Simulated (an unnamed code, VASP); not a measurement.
## Li16S7 (V_S): VASP beside the unnamed code

Wanted: the spread between two codes on one cell, functional and k mesh. The cell is taken from a series of runs on this material, whose earlier steps may have relaxed, scaled, displaced or heated it; both programs get it as it stands.

Program: the unnamed code. Level of theory: plane waves, with VASP 6.6.1 beside it; PBE0 form with 25.4 % exact exchange. Results are calculated unless marked as measured.

In doubt: a hybrid run on one k-point (step 3), which bears on gaps, levels and energies.

## Step 1: Set-up

The cell holds 23 atoms: 16 Li and 7 S. Cell: a = 8.069 Å, b = 8.069 Å, c = 8.069 Å, α = 60.0°, β = 60.0°, γ = 60.0°. It derives from Li2S (Li2S (Fm-3m)). Nearest the centre at fractional (0.500, 0.500, 0.500): Li14 at 2.57 Å, Li1 at 2.57 Å, Li5 at 2.58 Å, Li8 at 2.58 Å, Li12 at 2.58 Å, Li9 at 2.58 Å, Li16 at 2.59 Å, Li3 at 2.59 Å.

Coordinates:

```xyz
23
Lattice="0.0000 5.7054 5.7054 5.7054 0.0000 5.7054 5.7054 5.7054 0.0000" Properties=species:S:1:pos:R:3 pbc="T T T"
Li    4.2255    4.2255    4.2163
Li    1.4242    1.4251    1.4148
Li    7.2026    7.2039    4.2162
Li    4.2988    4.2998    1.4152
Li    7.2028    4.2260    7.1940
Li    4.2981    1.4242    4.2900
Li   10.0046    7.1308    7.1208
Li    7.2030    4.2262    4.2163
Li    4.2253    7.2037    7.1941
Li    1.4246    4.3001    4.2900
Li    7.1288   10.0043    7.1208
Li    4.2256    7.2035    4.2162
Li    7.1295    7.1306    9.9953
Li    4.2248    4.2263    7.1937
Li   10.0043   10.0051    9.9948
Li    7.2031    7.2034    7.1940
S     5.7141    0.0097    5.7054
S     8.5672    2.8624    5.7050
S     2.8608    0.0097    2.8521
S     5.7140    2.8615    2.8529
S     5.7141    2.8629    8.5577
S     8.5672    5.7147    8.5579
S     2.8612    2.8621    5.7053
```

## Step 2: VASP: single point, PBE0 form with 25.4 % exact exchange

A single point takes one fixed geometry, so differences don't come from the geometry; what else differs is listed under the comparison.

Lines of VASP's logs that name or quote its potential files are left out.

The run reads the wave functions of an earlier VASP run, which isn't shown here.

Input file INCAR:

```
SYSTEM = Li16S7
PREC = Accurate
ENCUT = 650
EDIFF = 1E-06
NELM = 100
ISMEAR = -1
SIGMA = 0.01
LREAL = Auto
ALGO = Normal
LHFCALC = .TRUE.
AEXX = 0.254
GGA = PE
LASPH = .TRUE.
NBANDS = 68
PRECFOCK = Fast
LORBIT = 11
LWAVE = .FALSE.
LCHARG = .FALSE.
ISIF = 2
```

Input file POSCAR:

```
Li16S7
1.0
    0.0000000000      5.7053755859      5.7053755859
    5.7053755859      0.0000000000      5.7053755859
    5.7053755859      5.7053755859      0.0000000000
Li S
16 7
Direct
    0.3694967593      0.3695012158      0.3711126681
    0.1240645897      0.1239126886      0.1257119838
    0.3696084997      0.3693806492      0.8930506003
    0.1241164807      0.1239386778      0.6295239491
    0.3695760792      0.8913399315      0.3711229331
    0.1241004492      0.6278212304      0.1255284527
    0.3721910543      0.8758970263      0.8776498916
    0.1086248600      0.6303827851      0.6321125731
    0.8914825774      0.3694443811      0.3711414512
    0.6279623460      0.1239686822      0.1257246792
    0.8760440441      0.3720347789      0.8774471776
    0.6304748577      0.1085182415      0.6321123372
    0.8760501738      0.8758605916      0.3737473754
    0.6305643234      0.6303046726      0.1101903272
    0.8759878661      0.8758393978      0.8776420598
    0.6304838606      0.6304386329      0.6320745883
    0.0000834874      0.9999265365      0.0016079300
    0.0000229525      0.9999107985      0.5016857926
    0.0000828404      0.4998167740      0.0016125569
    0.0000358011      0.4999989340      0.5015171668
    0.5001006188      0.9998382606      0.0016912452
    0.5000003581      0.9999652842      0.5016339750
    0.5000731072      0.4999132383      0.0015839727
```

Input file KPOINTS:

```
Automatic mesh
0
Gamma
1 1 1
0 0 0
```

The projector-augmented-wave data sets are Li_sv and S (PBE family, release 64).

On the command line:

```bash
> export OMP_NUM_THREADS=3
> mpirun -np 1 vasp_gam
```

Numbers of over 12 decimals in the logs are rounded to 6 here.

The log of the run:

```text
[banner, memory and clock lines left out]
running    1 mpi-ranks, on    1 nodes
 distrk:  each k-point on    1 cores,    1 groups
 distr:  one band on    1 cores,    1 groups
 Offloading initialized ...    1 GPUs detected
 POSCAR found type information on POSCAR LiS
 POSCAR found :  2 types and      23 ions
 LDA part: xc-table for (Slater+PW92), standard interpolation
 found WAVECAR, reading the header
 POSCAR, INCAR and KPOINTS ok, starting setup
 FFT: planning ... GRIDC
 FFT: planning ... GRID_SOFT
 FFT: planning ... GRID
 reading WAVECAR
 the WAVECAR file was read successfully
 initial charge from wavefunction
 entering main loop
       N       E                     dE             d eps       ncg     rms          rms(c)
DAV:   1    -0.104434469111E+03   -0.10443E+03   -0.13652E+00   144   0.593E+00    0.287E+00
DAV:   2    -0.104455751401E+03   -0.21282E-01   -0.15327E-01   184   0.113E+00    0.200E+00
DAV:   3    -0.104455042956E+03    0.70845E-03   -0.48442E-03   216   0.291E-01    0.109E+00
DAV:   4    -0.104454098800E+03    0.94416E-03   -0.24040E-04   200   0.667E-02    0.596E-01
DAV:   5    -0.104453774927E+03    0.32387E-03   -0.34767E-04   224   0.541E-02    0.323E-01
DAV:   6    -0.104453684688E+03    0.90239E-04   -0.72393E-05   208   0.314E-02    0.178E-01
DAV:   7    -0.104453659044E+03    0.25644E-04   -0.24755E-05   208   0.163E-02    0.982E-02
DAV:   8    -0.104453651930E+03    0.71139E-05   -0.77102E-06   200   0.102E-02    0.526E-02
DAV:   9    -0.104453650036E+03    0.18940E-05   -0.17977E-06   120   0.585E-03    0.279E-02
DAV:  10    -0.104453649693E+03    0.34257E-06   -0.10976E-06    80   0.469E-03
   1 F= -.10445365E+03 E0= -.10445365E+03  d E =-.273008E-14
```

From OUTCAR (step 2):

```text
ion  position               nearest neighbor table
   1  0.369  0.370  0.371-  20 2.44  23 2.44  22 2.44
   2  0.124  0.124  0.126-  17 2.45  19 2.48  18 2.48  21 2.48
   3  0.370  0.369  0.893-  19 2.44  23 2.44  21 2.44
   4  0.124  0.124  0.630-  17 2.45  22 2.48  18 2.48  20 2.48
   5  0.370  0.891  0.371-  21 2.44  18 2.44  22 2.44
   6  0.124  0.628  0.126-  17 2.45  19 2.48  23 2.48  20 2.48
   7  0.372  0.876  0.878-  17 2.45  21 2.48  23 2.48  22 2.48
   8  0.109  0.630  0.632-  19 2.44  18 2.44  20 2.44
   9  0.891  0.369  0.371-  20 2.44  19 2.44  18 2.44
  10  0.628  0.124  0.126-  17 2.45  22 2.48  23 2.48  21 2.48
  11  0.876  0.372  0.877-  17 2.45  20 2.48  23 2.48  19 2.48
  12  0.630  0.109  0.632-  22 2.44  18 2.44  21 2.44
  13  0.876  0.876  0.374-  17 2.45  20 2.48  18 2.48  22 2.48
  14  0.631  0.630  0.110-  23 2.44  19 2.44  21 2.44
  15  0.876  0.876  0.878-  17 2.45  21 2.48  18 2.48  19 2.48
  16  0.630  0.630  0.632-  23 2.44  22 2.44  20 2.44
  17  0.000  1.000  0.002-   2 2.45   4 2.45   6 2.45   7 2.45  11 2.45  10 2.45  13 2.45  15 2.45

  LATTYP: Found a face centered cubic cell.
 ALAT       =    11.4107511718

 Subroutine GETGRP returns: Found  1 space group operations
 (whereof  1 operations were pure point group operations)

The static configuration has the point symmetry C_1 .

 Found      1 irreducible k-points:

   k-points           NKPTS =      1   k-points in BZ     NKDIM =      1   number of bands    NBANDS=     68

   dimension x,y,z NGX =    70 NGY =   70 NGZ =   70
   dimension x,y,z NGXF=   140 NGYF=  140 NGZF=  140

   ENCUT  =  650.0 eV  47.77 Ry    6.91 a.u.  16.77 16.77 16.77*2*pi/ulx,y,z

   NELECT =      90.0000    total number of electrons

 k-points in reciprocal lattice and weights: Automatic mesh
   0.00000000  0.00000000  0.00000000       1.000

  exchange ACFDT corr.  =         0.00000000  see jH, gK, PRB 81, 115126

 average (electrostatic) potential at core
       1 -56.1477       2 -56.3561       3 -56.1481       4 -56.3560       5 -56.1476
       6 -56.3565       7 -56.3563       8 -56.1481       9 -56.1477      10 -56.3562
      11 -56.3564      12 -56.1480      13 -56.3563      14 -56.1478      15 -56.3563
      16 -56.1479      17 -83.9144      18 -84.0553      19 -84.0557      20 -84.0557
      21 -84.0557      22 -84.0554      23 -84.0557

 E-fermi :   1.9551

 k-point     1 :       0.0000    0.0000    0.0000
  band No.  band energies     occupation
    ...
     41      -0.7231      2.00000
     42      -0.3826      2.00000
     43      -0.3826      2.00000
     44      -0.3826      2.00000
     45       1.6235      2.00000
     46       5.1658      0.00000
     47       5.2665      0.00000
     48       5.2667      0.00000
     49       6.8449      0.00000
     50       7.8199      0.00000
    ...

  Total        0.6485987      0.6411101      0.6532282      0.0012474     -0.0019575     -0.0014722
  in kB        2.7977181      2.7654160      2.8176875      0.0053808     -0.0084434     -0.0063504
  external PRESSURE =       2.7936072 kB  Pullay stress =       0.0000000 kB

  energy-cutoff  :      650.00
  volume of cell :      371.43
      direct lattice vectors                 reciprocal lattice vectors
     0.000000000  5.705375586  5.705375586    -0.087636649  0.087636649  0.087636649
     5.705375586  0.000000000  5.705375586     0.087636649 -0.087636649  0.087636649
     5.705375586  5.705375586  0.000000000     0.087636649  0.087636649 -0.087636649

 POSITION                                       TOTAL-FORCE (eV/Angst)
 -----------------------------------------------------------------------------------
      4.22548      4.22545      4.21626        -0.010632     -0.009992     -0.009751
      1.42420      1.42507      1.41480        -0.005021     -0.004857     -0.001790
      7.20264      7.20394      4.21621         0.006209      0.005302     -0.007275
      4.29879      4.29980      1.41525         0.001852      0.002077     -0.004558
      7.20282      4.22597      7.19400         0.006961     -0.007205      0.009337
      4.29814      1.42423      4.29000         0.002692     -0.005354      0.002975
     10.00464      7.13081      7.12081         0.001421     -0.007280     -0.003465
      7.20301      4.22619      4.21632         0.005897     -0.007594     -0.009679
      4.22532      7.20374      7.19406        -0.007728      0.005832      0.008891
      1.42459      4.30007      4.29005        -0.006141      0.001268      0.002961
      7.12876     10.00433      7.12076        -0.004667      0.002399     -0.003818
      4.22558      7.20353      4.21623        -0.007662      0.005874     -0.008552
      7.12948      7.13056      9.99531        -0.004620     -0.005221      0.001894
      4.22480      4.22628      7.19373        -0.010485     -0.009619      0.011017
     10.00427     10.00512      9.99483         0.002601      0.002272      0.004353
      7.20311      7.20337      7.19404         0.005573      0.005048      0.007051
      5.71413      0.00965      5.70543         0.003060      0.003907     -0.000660
      8.56717      2.86244      5.70500         0.003636      0.003783      0.000607
      2.86084      0.00967      2.85212         0.003762      0.003616      0.001299
      5.71403      2.86155      2.85289         0.003324      0.004106     -0.001120
      5.71410      2.86291      8.55771         0.003109      0.002994      0.000371
      8.56719      5.71470      8.55787         0.004037      0.004870      0.000462
      2.86123      2.86214      5.70530         0.002822      0.003774     -0.000550
 -----------------------------------------------------------------------------------
    total drift:                                0.046714      0.054885      0.000319

  FREE ENERGIE OF THE ION-ELECTRON SYSTEM (eV)
  ---------------------------------------------------
  free  energy   TOTEN  =      -104.4536496934 eV

  energy  without entropy=     -104.4536496934  energy(sigma->0) =     -104.45364969

 total charge
# of ion       s       p       d       tot
------------------------------------------
    1        2.019   0.061   0.000   2.080
    2        2.015   0.062   0.000   2.077
    3        2.019   0.061   0.000   2.080
    4        2.015   0.062   0.000   2.077
    5        2.019   0.061   0.000   2.080
    6        2.015   0.062   0.000   2.077
    7        2.015   0.062   0.000   2.077
    8        2.019   0.061   0.000   2.080
    9        2.019   0.061   0.000   2.080
   10        2.015   0.062   0.000   2.077
   11        2.015   0.062   0.000   2.077
   12        2.019   0.061   0.000   2.080
   13        2.015   0.062   0.000   2.077
   14        2.019   0.061   0.000   2.080
   15        2.015   0.062   0.000   2.077
   16        2.019   0.061   0.000   2.080
   17        1.282   2.568   0.000   3.850
   18        1.283   2.544   0.000   3.827
   19        1.283   2.544   0.000   3.827
   20        1.283   2.544   0.000   3.827
   21        1.283   2.544   0.000   3.827
   22        1.283   2.544   0.000   3.827
   23        1.283   2.544   0.000   3.827
--------------------------------------------------
tot         41.247  18.822   0.000  60.069
```

The run ends at a pressure of 0.28 GPa, with forces up to 0.018 eV/Å.

[end of part 1 of 2]

[Lines on the potential files, build, host, timing and source positions are cut from VASP's logs without a mark.]

[Logs are printed without paths, hosts, clocks, repeated set-up lines and the standing remarks that a program may print on its own settings, such as how far it seeks lower states.]

[Hosts, paths, dates, database ids (printed as entryN), source tags and the programs' standing remarks are cut or masked in the printed files.]

[VASP runs that did not converge can be left out without a line of their own.]
